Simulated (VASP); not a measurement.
# LiInPt (P-6m2) in VASP: a series of runs, part 2 of 2

VASP 6.6.1.

## Step 5: Single point, PBEsol (12.46 Å³/atom)

This run uses another cell than the first one, of 12.46 Å³/atom.

The input, INCAR:

```
SYSTEM = LiInPt
PREC     = Accurate       ! precision mode
ENCUT    = 750            ! plane-wave cutoff, eV
EDIFF    = 1E-6           ! SCF threshold, eV
ISMEAR   = -1             ! smearing method
SIGMA    = 0.05           ! smearing width, eV
LREAL    = .False.        ! projectors in reciprocal space
LASPH    = .True.         ! aspherical terms in the spheres
NELM     = 120            ! most SCF steps
ALGO     = Normal         ! electronic algorithm
ISIF     = 2              ! what is computed and relaxed
LWAVE    = .False.        ! write WAVECAR
LCHARG   = .False.        ! write CHGCAR
GGA      = PS             ! functional
NBANDS   = 20             ! bands
GGA_COMPAT= .False.
```

The input, KPOINTS:

```
Automatic mesh
0
Gamma
  9 9 12
  0 0 0
```

The input, POSCAR:

```
LiInPt
1.0
    4.0179494252      0.0000000000      0.0000000000
   -2.0089747126      3.4796462734      0.0000000000
    0.0000000000      0.0000000000      2.6745969138
Li In Pt
1 1 1
Direct
    0.0000000000      0.0000000000      0.0000000000
    0.3333333333      0.6666666667      0.5000000000
    0.6666666667      0.3333333333      0.0000000000
```

Potentials or basis: VASP PAW PBE potentials, release 64 (Li_sv, In_d, Pt).

On the command line:

```sh
$ cat potpaw_PBE.64/Li_sv/POTCAR potpaw_PBE.64/In_d/POTCAR potpaw_PBE.64/Pt/POTCAR > POTCAR
$ mpirun -np 1 vasp_std > vasp.out
```

OUTCAR:

```text
SYSTEM = LiInPt
   PREC = Accurate
   ENCUT = 750
   EDIFF = 1E-6
   ISMEAR = -1
   LREAL = .False.
   LASPH = .True.
   NELM = 120
   ISIF = 2
   GGA = PS

 ion  position               nearest neighbor table
   1  0.000  0.000  0.000-   3 2.32   3 2.32   3 2.32   2 2.68   2 2.68   2 2.68   2 2.68   2 2.68
                             2 2.68
   2  0.333  0.667  0.500-   1 2.68   1 2.68   3 2.68   3 2.68   3 2.68   3 2.68   1 2.68   1 2.68
                             1 2.68   1 2.68   3 2.68   3 2.68
   3  0.667  0.333  0.000-   1 2.32   1 2.32   1 2.32   2 2.68   2 2.68   2 2.68   2 2.68   2 2.68
                             2 2.68

  LATTYP: Found a hexagonal cell.
 ALAT       =     4.0179494252
 C/A-ratio  =     0.6656621651

  Lattice vectors:

 A1 = (   4.0179494252,   0.0000000000,   0.0000000000)
 A2 = (  -2.0089747126,   3.4796462734,   0.0000000000)
 A3 = (   0.0000000000,   0.0000000000,   2.6745969138)

Analysis of symmetry for initial positions (statically):
=====================================================================
 Subroutine PRICEL returns:
 Original cell was already a primitive cell.

 Routine SETGRP: Setting up the symmetry group for a
 hexagonal supercell.

 Subroutine GETGRP returns: Found 12 space group operations
 (whereof 12 operations were pure point group operations)
 out of a pool of 24 trial point group operations.

The static configuration has the point symmetry D_3h.

Analysis of symmetry for dynamics (positions and initial velocities):
=====================================================================
 Subroutine PRICEL returns:
 Original cell was already a primitive cell.

 Routine SETGRP: Setting up the symmetry group for a
 hexagonal supercell.

 Subroutine GETGRP returns: Found 12 space group operations
[... 118 lines left out ...]
   EMIN   =  10.00;   EMAX   =-10.00  energy-range for DOS
   EFERMI =   0.00;   METHOD = LEGACY
   ISMEAR =    -1;   SIGMA  =   0.05  broadening in eV -4-tet -1-fermi 0-gaus
   EFERMI_NEDOS =   21; number of points for ismear=-14 and -15
   IALGO  =     38    algorithm
   IMIX   =      4    mixing-type and parameters
     AMIX     =   0.40;   BMIX     =  1.00
     AMIX_MAG =   1.60;   BMIX_MAG =  1.00
  volume/ion in A,a.u.               =      12.46        84.11
  Fermi-wavevector in a.u.,A,eV,Ry     =   1.450329  2.740725 28.619247  2.103455
  Thomas-Fermi vector in A             =   2.567954
   LORBIT       =      0    0 simple, 1 ext, 2 COOP (PROOUT), +10 PAW based schemes
   GGA     = PS    functional components
   LHFCALC =     F    Hartree Fock is set to
   AEXX    =    0.0000 exact exchange contribution
   IVDW    =     0    specifies the selected vdW correction
   LEPSILON=     F    determine dielectric tensor
   LRPA    =     F    only Hartree local field effects (RPA)
 non-spin polarized calculation
  energy-cutoff  :      750.00
  volume of cell :       37.39
 maximum number of plane-waves:      1766
 NGX is ok and might be reduce to    36
   NGX = 17   NGY = 17   NGZ = 11

 number of electron      26.0000001 magnetization

 Free energy of the ion-electron system (eV)
  ---------------------------------------------------
  ext. energy  EPLUGINS =         0.00000000
  ---------------------------------------------------
  free energy    TOTEN  =       -12.34275268 eV

  energy without entropy =      -12.33632472  energy(sigma->0) =      -12.33953870

 E-fermi :  11.9505     XC(G=0): -12.7352

 val. band max:       11.9316196503   @ k =   0.3333   0.1111   0.1667
 cond. band min:      12.0288554673   @ k =   0.2222   0.0000   0.1667
 fundamental gap:      0.0972358170
 Fermi energy:        11.9505097133

 k-point     1 :       0.0000    0.0000    0.0000
  band No.  band energies     occupation
      1     -33.2935      2.00000
      2      -4.0413      2.00000
      3      -3.1102      2.00000
      4      -3.1102      2.00000
      5      -2.7372      2.00000
      6      -2.7372      2.00000
[... 541 lines left out ...]
     19      25.5560      0.00000
     20      26.1020      0.00000

 [... further k-points ...]

------------------------ aborting loop because EDIFF is reached ----------------------------------------

  FORCE on cell =-STRESS in cart. coord.  units (eV):
  Direction    XX          YY          ZZ          XY          YZ          ZX
  --------------------------------------------------------------------------------------
  -------------------------------------------------------------------------------------
  Total       10.8722769     10.8722769     10.7968345      0.0000000      0.0000000     -0.0000000
  in kB      465.8361461    465.8361461    462.6037234      0.0000000      0.0000000     -0.0000000
  external PRESSURE =     464.7586719 kB  Pullay stress =       0.0000000 kB

 VOLUME and BASIS-vectors are now :
 -----------------------------------------------------------------------------
  energy-cutoff  :      750.00
  volume of cell :       37.39
      direct lattice vectors                 reciprocal lattice vectors
     4.017949425  0.000000000  0.000000000     0.248883173  0.143692767  0.000000000
    -2.008974713  3.479646273  0.000000000     0.000000000  0.287385533  0.000000000
     0.000000000  0.000000000  2.674596914     0.000000000  0.000000000  0.373888116

 POSITION                                       TOTAL-FORCE (eV/Angst)
 -----------------------------------------------------------------------------------
      0.00000      0.00000      0.00000        -0.000000      0.000000      0.000000
     -0.00000      2.31976      1.33730        -0.000000     -0.000000      0.000000
      2.00897      1.15988      0.00000         0.000000     -0.000000      0.000000
 -----------------------------------------------------------------------------------
    total drift:                               -0.000000      0.000000     -0.000000

  FREE ENERGIE OF THE ION-ELECTRON SYSTEM (eV)
  ---------------------------------------------------
  free  energy   TOTEN  =       -12.3427526833 eV

  energy  without entropy=      -12.3363247156  energy(sigma->0) =      -12.33953870
```

OSZICAR:

```text
N       E                     dE             d eps       ncg     rms          rms(c)
DAV:   1     0.233540025798E+03    0.23354E+03   -0.15527E+04  3396   0.228E+03
DAV:   2     0.636740588516E+01   -0.22717E+03   -0.21639E+03  3432   0.474E+02
DAV:   3    -0.123638618603E+02   -0.18731E+02   -0.18358E+02  3756   0.119E+02
DAV:   4    -0.131351071250E+02   -0.77125E+00   -0.76668E+00  4780   0.204E+01
DAV:   5    -0.131653334303E+02   -0.30226E-01   -0.30216E-01  4380   0.406E+00    0.139E+01
DAV:   6    -0.124746771885E+02    0.69066E+00   -0.20321E+00  4044   0.134E+01    0.571E+00
DAV:   7    -0.123682079579E+02    0.10647E+00   -0.14973E-01  4816   0.755E+00    0.256E+00
DAV:   8    -0.123452570853E+02    0.22951E-01   -0.29751E-02  5208   0.154E+00    0.786E-01
DAV:   9    -0.123427837436E+02    0.24733E-02   -0.36031E-03  4532   0.947E-01    0.162E-01
DAV:  10    -0.123427458771E+02    0.37867E-04   -0.16721E-04  4720   0.197E-01    0.555E-02
DAV:  11    -0.123427515495E+02   -0.56725E-05   -0.21273E-05  4988   0.474E-02    0.118E-02
DAV:  12    -0.123427527016E+02   -0.11521E-05   -0.24623E-06  3872   0.146E-02    0.446E-03
DAV:  13    -0.123427526833E+02    0.18279E-07   -0.28240E-07  2608   0.469E-03
   1 F= -.12342753E+02 E0= -.12339539E+02  d E =-.642797E-02
```

stdout:

```text
POSCAR found type information on POSCAR LiInPt
 POSCAR found :  3 types and       3 ions
 scaLAPACK will be used
 -----------------------------------------------------------------------------
|                                                                             |
|                                                                             |
|     You enforced a specific xc type in the INCAR file but a different       |
|     I HOPE YOU KNOW WHAT YOU ARE DOING!                                     |
|                                                                             |
 -----------------------------------------------------------------------------

 LDA part: xc-table for (Slater+PW92), standard interpolation
 POSCAR, INCAR and KPOINTS ok, starting setup
 FFT: planning ... GRIDC
 FFT: planning ... GRID_SOFT
 FFT: planning ... GRID
 WAVECAR not read
 entering main loop
```

Wall time 35 s (1 thread of Intel Xeon 6975P-C (Granite Rapids), shared host); peak memory 0.27 GiB.

What came out:

| Property | Result |
| --- | --- |
| Free energy | -12.3428 eV |
| Pressure | 46.5 GPa |
| Band gap on the k mesh | zero (bands 13 and 14 overlap by 6.06 eV) |

Levels at points of the mesh, in eV from the Fermi level:
```csv
k point,band 10,band 11,band 12,band 13,band 14,band 15,band 16,band 17
"(0.00, 0.00, 0.00)",-5.75,-2.15,-2.15,2.59,2.59,5.08,5.78,5.78
"(0.00, 0.00, 0.50)",-5.00,-3.80,-3.80,1.26,5.77,5.77,7.07,7.33
```

Caveat: the cell stands under pressure; the PAW data sets were made with another functional, which shifts forces and pressure a little; spin-orbit coupling is left out, which moves the levels of the heavy elements.

## Step 6: Single point, PBEsol

This run uses another cell than the first one, of 14.13 Å³/atom.

The input, INCAR:

```
SYSTEM = LiInPt
PREC     = Accurate       ! precision mode
ENCUT    = 750            ! plane-wave cutoff, eV
EDIFF    = 1E-6           ! SCF threshold, eV
ISMEAR   = -1             ! smearing method
SIGMA    = 0.05           ! smearing width, eV
LREAL    = .FALSE.        ! projectors in reciprocal space
LASPH    = .TRUE.         ! aspherical terms in the spheres
NELM     = 120            ! most SCF steps
ALGO     = Normal         ! electronic algorithm
ISIF     = 2              ! what is computed and relaxed
LWAVE    = .FALSE.        ! write WAVECAR
LCHARG   = .FALSE.        ! write CHGCAR
GGA      = PS             ! functional
NBANDS   = 20             ! bands
GGA_COMPAT= .FALSE.
```

The input, KPOINTS:

```
Automatic mesh
0
G
  9 9 12
  0 0 0
```

The input, POSCAR:

```
LiInPt
1.0
    4.2083490233      0.0000000000      0.0000000000
   -2.1041745116      3.6445371621      0.0000000000
    0.0000000000      0.0000000000      2.7631307166
Li In Pt
1 1 1
Direct
    0.0000000000      0.0000000000      0.0000000000
    0.3333333333      0.6666666667      0.5000000000
    0.6666666667      0.3333333333      0.0000000000
```

Potentials or basis: VASP PAW PBE potentials, release 64 (Li_sv, In_d, Pt).

On the command line:

```sh
$ cat potpaw_PBE.64/Li_sv/POTCAR potpaw_PBE.64/In_d/POTCAR potpaw_PBE.64/Pt/POTCAR > POTCAR
$ mpirun -np 1 vasp_std > vasp.out
```

It took 57 s on 1 thread of Intel Xeon 6975P-C (Granite Rapids), shared host; peak memory 0.29 GiB.

Results (log left out):

- Free energy: -13.2649 eV
- Pressure: 15.8 GPa
- Band gap on the k mesh: zero (bands 13 and 14 overlap by 5.35 eV)

Stress tensor (GPa, compression positive):
```
15.85  0.00  0.00
 0.00 15.85  0.00
 0.00  0.00 15.71
```

Levels at points of the mesh, in eV from the Fermi level:
```tsv
k point	band 11	band 12	band 13	band 14	band 15	band 16
(0.00, 0.00, 0.00)	-1.84	-1.84	2.33	2.33	4.02	5.13
(0.00, 0.00, 0.50)	-3.30	-3.30	1.04	5.51	5.51	6.84
```

Caveat: the cell stands under pressure; the PAW data sets were made with another functional, which shifts forces and pressure a little; spin-orbit coupling is left out, which moves the levels of the heavy elements.

## Step 7: Summary

| cell | gap on the mesh (eV) | pressure (GPa) |
| --- | --- | --- |
| a = 3.698, b = 3.698, c = 2.526 Å, angles 90.0, 90.0, 120.0°, 3 atoms | none | 156.4 |
| a = 4.018, b = 4.018, c = 2.675 Å, angles 90.0, 90.0, 120.0°, 3 atoms | none | 46.5 |
| a = 4.208, b = 4.208, c = 2.763 Å, angles 90.0, 90.0, 120.0°, 3 atoms | none | 15.8 |

Alike in all rows: task single point; level PBEsol; potentials or basis VASP PAW PBE potentials, release 64 (Li_sv, In_d, Pt); no spin polarisation; k mesh 9 × 9 × 12; cutoff (eV) 750; smearing fermi-dirac 0.05 eV.

Caveats: the cell stands under pressure; the PAW data sets were made with another functional, which shifts forces and pressure a little; spin-orbit coupling is left out, which moves the levels of the heavy elements.

Absolute energies hang on the potentials; compare differences alone.
